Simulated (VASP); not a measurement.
# Hf7AlO15 (a cell with a defect) in VASP: single point with PBE

Aim: the single point of Hf7AlO15 (a cell with a defect) with PBE.

Everything below comes from runs of VASP 6.6.1. Logs are shortened: lines on timing, memory, paths and dates and some standing lists are left out, and cuts for length are marked.

### 1 The cell of the first run

The cell holds a defect, 23 atoms: a = 7.192 Å, b = 7.352 Å, c = 7.330 Å, α = 58.66°, β = 60.82°, γ = 60.52°.

### 2 Single point, PBE

The input, INCAR:

```
SYSTEM = Hf7AlO15
ALGO = Normal
EDIFF = 1E-6
ENCUT = 520
GGA = PE
GGA_COMPAT = .FALSE.
ISIF = 2
ISMEAR = -1
LASPH = .TRUE.
LCHARG = .FALSE.
LREAL = .FALSE.
LWAVE = .FALSE.
NBANDS = 98
NELECT = 162.0
NELM = 120
PREC = Accurate
SIGMA = 0.01
```

The input, KPOINTS:

```
Automatic mesh
0
Gamma
  1 1 1
  0.25 0.25 0.25
```

The input, POSCAR:

```
Hf7AlO15
1.0
    0.0000000000      5.0697034800      5.1017273300
    5.2943205200      0.0000000000      5.1017273300
    5.2943205200      5.0697034800      0.0000000000
Hf Al O
7 1 15
Direct
    0.2378960782     -0.0020631326      0.0258810805
    0.2754473662      0.4722479640      0.9924140582
    0.7778673824      0.9688041058      0.5018505029
    0.1886507576      0.0374597816      0.5155794473
    0.7194455941      0.5225654487      0.0001847838
    0.2864145657      0.4713889088      0.4773100762
    0.7524583142      0.9805959235      0.9943125351
    0.7402322834      0.4866639552      0.5056604100
    0.0624822695      0.3605384467     -0.0410420738
    0.7351325756      0.6490552555      0.2160206422
    0.4346014908      0.4983921693      0.6434206987
    0.9122282916      0.9794024663      0.1647668385
    0.1154531330      0.3831848482      0.3577754491
    0.6249489048      0.8786859099      0.8566094070
    0.3475745019      0.6457195776      0.1241220131
    0.8446525868      0.1625289733      0.6129464455
    0.1140370875      0.8303928204      0.4437857647
    0.6175352027      0.3256046863      0.9558976919
    0.3777236527      0.0698159045      0.1679699817
    0.7613544214      0.6499629969      0.6173188930
    0.2883705885      0.1215625263      0.6817610556
    0.0947577349      0.8035647707      0.8466849743
    0.6044360391      0.2952258922      0.3435727779
```

Potentials or basis: VASP PAW PBE potentials, release 64 (Hf_pv, Al, O).

Run with:

```
$ cat potpaw_PBE.64/Hf_pv/POTCAR potpaw_PBE.64/Al/POTCAR potpaw_PBE.64/O/POTCAR > POTCAR
$ mpirun -np 1 vasp_std > vasp.out
```

OUTCAR:

```text
SYSTEM = Hf7AlO15
   EDIFF = 1E-6
   ENCUT = 520
   GGA = PE
   ISIF = 2
   ISMEAR = -1
   LASPH = .TRUE.
   LREAL = .FALSE.
   NELECT = 162.0
   NELM = 120
   PREC = Accurate

 ion  position               nearest neighbor table
   1  0.238  0.998  0.026-  21 2.09  12 2.09  15 2.11  19 2.12   9 2.21  14 2.33  17 2.49   3 3.44
                             2 3.50   5 3.52   7 3.54   6 3.54   4 3.58   7 3.68   6 3.70   4 3.78
   2  0.275  0.472  0.992-  22 2.07  18 2.08  11 2.18  13 2.20   9 2.21  15 2.29  19 2.40   5 3.42
                             4 3.49   8 3.50   1 3.50   7 3.55   6 3.59   6 3.74   7 3.78   4 3.79
   3  0.778  0.969  0.502-  17 2.02  23 2.06  20 2.08  14 2.13  12 2.14  16 2.28  21 2.92   4 3.29
                             5 3.42   1 3.44   7 3.57   6 3.64   6 3.70   7 3.77   5 3.81
   4  0.189  0.037  0.516-  16 2.05  13 2.07  21 2.11  22 2.12  19 2.17  17 2.19   3 3.29   8 3.29
                             7 3.37   6 3.44   2 3.49   1 3.58   1 3.78   2 3.79
   5  0.719  0.523  0.000-   9 2.09  14 2.12  18 2.12  23 2.18  15 2.21  10 2.28  20 2.36   6 3.35
                             3 3.42   2 3.42   7 3.47   1 3.52   2 3.80   3 3.81   1 3.82
   6  0.286  0.471  0.477-  23 2.02  11 2.09  15 2.13  21 2.20  17 2.23  13 2.26   9 2.91   5 3.35
                             8 3.43   4 3.44   1 3.54   2 3.59   3 3.64   3 3.70   1 3.70   2 3.74
   7  0.752  0.981  0.994-  12 2.06  18 2.13  10 2.14  22 2.15  14 2.19  19 2.26  16 2.28   4 3.37
                             5 3.47   1 3.54   2 3.55   3 3.57   8 3.58   8 3.62   1 3.68   3 3.77
   8  0.740  0.487  0.506-  10 1.82  20 1.86  11 1.90  16 1.93  13 2.24   4 3.29   6 3.43   2 3.50
                             7 3.58   7 3.62
   9  0.062  0.361  0.959-   5 2.09   1 2.21   2 2.21   6 2.91
  10  0.735  0.649  0.216-   8 1.82   7 2.14   5 2.28
  11  0.435  0.498  0.643-   8 1.90   6 2.09   2 2.18
  12  0.912  0.979  0.165-   7 2.06   1 2.09   3 2.14
  13  0.115  0.383  0.358-   4 2.07   2 2.20   8 2.24   6 2.26
  14  0.625  0.879  0.857-   5 2.12   3 2.13   7 2.19   1 2.33
  15  0.348  0.646  0.124-   1 2.11   6 2.13   5 2.21   2 2.29
  16  0.845  0.163  0.613-   8 1.93   4 2.05   3 2.28   7 2.28
  17  0.114  0.830  0.444-   3 2.02   4 2.19   6 2.23   1 2.49
  18  0.618  0.326  0.956-   2 2.08   5 2.12   7 2.13
  19  0.378  0.070  0.168-   1 2.12   4 2.17   7 2.26   2 2.40
  20  0.761  0.650  0.617-   8 1.86   3 2.08   5 2.36
  21  0.288  0.122  0.682-   1 2.09   4 2.11   6 2.20   3 2.92
  22  0.095  0.804  0.847-   2 2.07   4 2.12   7 2.15
  23  0.604  0.295  0.344-   6 2.02   3 2.06   5 2.18

  LATTYP: Found a face centered orthorhombic cell.
 ALAT       =    10.1394069600
 B/A-ratio  =     1.0063167107
 C/A-ratio  =     1.0443057549

  Lattice vectors:

 A1 = (  -5.2943205200,   0.0000000000,  -5.1017273300)
 A2 = (  -5.2943205200,   5.0697034800,   0.0000000000)
 A3 = (   0.0000000000,   5.0697034800,  -5.1017273300)

Analysis of symmetry for initial positions (statically):
=====================================================================
 Subroutine PRICEL returns:
 Original cell was already a primitive cell.

 Routine SETGRP: Setting up the symmetry group for a
 face centered orthorhombic supercell.

 Subroutine GETGRP returns: Found  1 space group operations
 (whereof  1 operations were pure point group operations)
 out of a pool of  8 trial point group operations.

The static configuration has the point symmetry C_1 .

Analysis of symmetry for dynamics (positions and initial velocities):
=====================================================================
 Subroutine PRICEL returns:
 Original cell was already a primitive cell.

 Routine SETGRP: Setting up the symmetry group for a
 face centered orthorhombic supercell.

 Subroutine GETGRP returns: Found  1 space group operations
 (whereof  1 operations were pure point group operations)
 out of a pool of  8 trial point group operations.

The dynamic configuration has the point symmetry C_1 .

 Subroutine INISYM returns: Found  1 space group operations
 (whereof  1 operations are pure point group operations),
 and found     1 'primitive' translations

----------------------------------------------------------------------------------------

                                     Primitive cell

  volume of cell :     273.8672

  direct lattice vectors                    reciprocal lattice vectors
     0.000000000  5.069703480  5.101727330    -0.094440825  0.098625097  0.098006022
     5.294320520  0.000000000  5.101727330     0.094440825 -0.098625097  0.098006022
     5.294320520  5.069703480  0.000000000     0.094440825  0.098625097 -0.098006022
[... 56 lines left out ...]

 KPOINTS: Automatic mesh

Automatic generation of k-mesh.
 Grid dimensions read from file:
 generate k-points for:    1    1    1

 Generating k-lattice:

  Cartesian coordinates                     Fractional coordinates (reciprocal lattice)
    -0.094440825  0.098625097  0.098006022     1.000000000 -0.000000000  0.000000000
     0.094440825 -0.098625097  0.098006022    -0.000000000  1.000000000  0.000000000
     0.094440825  0.098625097 -0.098006022     0.000000000  0.000000000  1.000000000

  Length of vectors
     0.168080813  0.168080813  0.168080813

  Shift w.r.t. Gamma in fractional coordinates (k-lattice)
     0.250000000  0.250000000  0.250000000

 Subroutine IBZKPT returns following result:
 ===========================================

 Found      4 irreducible k-points:

 Following reciprocal coordinates:
            Coordinates               Weight
  0.250000  0.250000  0.250000      2.000000
  0.000000 -0.250000 -0.000000      2.000000
  0.000000 -0.000000 -0.250000      2.000000
 -0.250000  0.000000  0.000000      2.000000
   k-points           NKPTS =      4   k-points in BZ     NKDIM =      4   number of bands    NBANDS=     98
   number of dos      NEDOS =    301   number of ions     NIONS =     23
   total plane-waves  NPLWV = 169344
   dimension x,y,z NGX =    54 NGY =   56 NGZ =   56
   dimension x,y,z NGXF=   108 NGYF=  112 NGZF=  112
   ions per type =               7   1  15
   NGX,Y,Z   is equivalent  to a cutoff of  12.48, 12.66, 12.70 a.u.
   NGXF,Y,Z  is equivalent  to a cutoff of  24.96, 25.32, 25.40 a.u.
 SYSTEM =  Hf7AlO15
   PREC   = accura    normal or accurate (medium, high low for compatibility)
   ISTART =      0    job   : 0-new  1-cont  2-samecut
   ICHARG =      2    charge: 1-file 2-atom 10-const
   ISPIN  =      1    spin polarized calculation?
   LNONCOLLINEAR =      F non collinear calculations
   LSORBIT =      F    spin-orbit coupling
   LASPH  =      T    aspherical Exc in radial PAW
   ENCUT  =  520.0 eV  38.22 Ry    6.18 a.u.  13.37 13.67 13.63*2*pi/ulx,y,z
   NELM   =    120;   NELMIN=  2; NELMDL= -5     # of ELM steps
   EDIFF  = 0.1E-05   stopping-criterion for ELM
   LREAL  =      F    real-space projection
   EDIFFG = 0.1E-04   stopping-criterion for IOM
   NSW    =      0    number of steps for IOM
   IBRION =     -1    ionic relax: 0-MD 1-quasi-New 2-CG
   NFREE  =      0    steps in history (QN), initial steepest desc. (CG)
   ISIF   =      2    stress and relaxation
   ISYM   =      2    0-nonsym 1-usesym 2-fastsym
   POTIM  = 0.5000    time-step for ionic-motion
   TEBEG  =    0.0;   TEEND  =   0.0 temperature during run
   PSTRESS=    0.0 pullay stress
   NELECT =     162.0000    total number of electrons
   NUPDOWN=      -1.0000    fix difference up-down
   EMIN   =  10.00;   EMAX   =-10.00  energy-range for DOS
   EFERMI =   0.00;   METHOD = LEGACY
   ISMEAR =    -1;   SIGMA  =   0.01  broadening in eV -4-tet -1-fermi 0-gaus
   EFERMI_NEDOS =   21; number of points for ismear=-14 and -15
   IALGO  =     38    algorithm
   IMIX   =      4    mixing-type and parameters
     AMIX     =   0.40;   BMIX     =  1.00
     AMIX_MAG =   1.60;   BMIX_MAG =  1.00
  volume/ion in A,a.u.               =      11.91        80.35
  Fermi-wavevector in a.u.,A,eV,Ry     =   1.374252  2.596960 25.695549  1.888570
  Thomas-Fermi vector in A             =   2.499696
   LORBIT       =      0    0 simple, 1 ext, 2 COOP (PROOUT), +10 PAW based schemes
   GGA     = PE    functional components
   LHFCALC =     F    Hartree Fock is set to
   AEXX    =    0.0000 exact exchange contribution
   IVDW    =     0    specifies the selected vdW correction
   LEPSILON=     F    determine dielectric tensor
   LRPA    =     F    only Hartree local field effects (RPA)
 non-spin polarized calculation
  energy-cutoff  :      520.00
  volume of cell :      273.87
 maximum number of plane-waves:      7389
 NGX is ok and might be reduce to    54
   NGX = 27   NGY = 27   NGZ = 27

 number of electron     162.0000000 magnetization

 Free energy of the ion-electron system (eV)
  ---------------------------------------------------
  ext. energy  EPLUGINS =         0.00000000
  ---------------------------------------------------
  free energy    TOTEN  =      -229.67915477 eV

  energy without entropy =     -229.67915477  energy(sigma->0) =     -229.67915477

 E-fermi :   3.5211     XC(G=0): -11.1322

 val. band max:        3.1969129702   @ k =   0.2500   0.2500   0.2500
 cond. band min:       6.9256239441   @ k =   0.2500   0.2500   0.2500
 fundamental gap:      3.7287109738
 Fermi energy:         3.5210902281

 k-point     1 :       0.2500    0.2500    0.2500
  band No.  band energies     occupation
      1     -26.8134      2.00000
      2     -26.7607      2.00000
      3     -26.6993      2.00000
      4     -26.6749      2.00000
      5     -26.6455      2.00000
      6     -26.5836      2.00000
[... 373 lines left out ...]
     92       8.6462      0.00000
     93       8.7872      0.00000
 [bands above 93 left out]

------------------------ aborting loop because EDIFF is reached ----------------------------------------

  FORCE on cell =-STRESS in cart. coord.  units (eV):
  Direction    XX          YY          ZZ          XY          YZ          ZX
  --------------------------------------------------------------------------------------
  -------------------------------------------------------------------------------------
  Total      -24.4222838    -16.7132861    -15.6645002     -2.3144780      1.8277376     -2.3586951
  in kB     -142.8751925    -97.7760307    -91.6404253    -13.5401543     10.6926266    -13.7988328
  external PRESSURE =    -110.7638828 kB  Pullay stress =       0.0000000 kB

 VOLUME and BASIS-vectors are now :
 -----------------------------------------------------------------------------
  energy-cutoff  :      520.00
  volume of cell :      273.87
      direct lattice vectors                 reciprocal lattice vectors
     0.000000000  5.069703480  5.101727330    -0.094440825  0.098625097  0.098006022
     5.294320520  0.000000000  5.101727330     0.094440825 -0.098625097  0.098006022
     5.294320520  5.069703480  0.000000000     0.094440825  0.098625097 -0.098006022

 POSITION                                       TOTAL-FORCE (eV/Angst)
 -----------------------------------------------------------------------------------
      5.42042      1.33727      6.30488        -0.094321      0.061930      0.062972
      7.75439      6.42768      3.81454        -0.086232     -0.017447      0.057706
      7.78612      6.48779      8.91104         0.059367      0.019680     -0.100440
      2.92797      3.57024      1.15355         0.062370     -0.127836     -0.034284
      2.76761      3.64831      6.33640         0.088396     -0.032705     -0.237949
      5.02272      3.87186      3.86611        -0.164234      0.043645      0.031130
[... 15 lines left out ...]
      8.73695      4.77284      4.58300         0.026039      0.029134      0.079212
      3.38200      4.80612      4.58983        -0.009326     -0.061299      0.084579
 -----------------------------------------------------------------------------------
    total drift:                                0.000648      0.000229      0.000144

  FREE ENERGIE OF THE ION-ELECTRON SYSTEM (eV)
  ---------------------------------------------------
  free  energy   TOTEN  =      -229.6791547672 eV

  energy  without entropy=     -229.6791547672  energy(sigma->0) =     -229.67915477
```

Run time: 6.3 min. Hardware: 1 thread of Intel Xeon (Emerald Rapids), shared host; peak memory 0.45 GiB.

Results:

| Item | Value |
| --- | --- |
| Free energy | -229.6792 eV |
| Largest force | 0.256 eV/Å |

Forces in eV/Å, atoms in the order of the input:
```
Hf  -0.094  0.062  0.063
Hf  -0.086 -0.017  0.058
Hf   0.059  0.020 -0.100
Hf   0.062 -0.128 -0.034
Hf   0.088 -0.033 -0.238
Hf  -0.164  0.044  0.031
Hf  -0.093 -0.118 -0.096
Al  -0.026  0.006 -0.050
O    0.085 -0.007 -0.008
O   -0.019 -0.149  0.111
O    0.021 -0.026 -0.110
O    0.001  0.047 -0.033
O   -0.173  0.055 -0.076
O   -0.088  0.082 -0.024
O    0.100  0.057  0.180
O   -0.012  0.124 -0.023
O    0.053 -0.006  0.043
O    0.030  0.083  0.002
O    0.053 -0.111  0.050
O    0.105  0.070  0.165
O    0.081 -0.022 -0.072
O    0.026  0.029  0.079
O   -0.009 -0.061  0.085
```

Levels at points of the mesh, in eV from the Fermi level:
```csv
k point,band 79,band 80,band 81,band 82,band 83,band 84
"(0.25, 0.25, 0.25)",-0.74,-0.53,-0.32,3.40,3.69,4.07
```

Caveat: the cell carries a net charge on a neutralising background, which shifts energy and pressure; the cell is charged against a uniform background, so pressure and absolute levels hang on convention; spin-orbit coupling is left out, which moves the levels of the heavy elements.
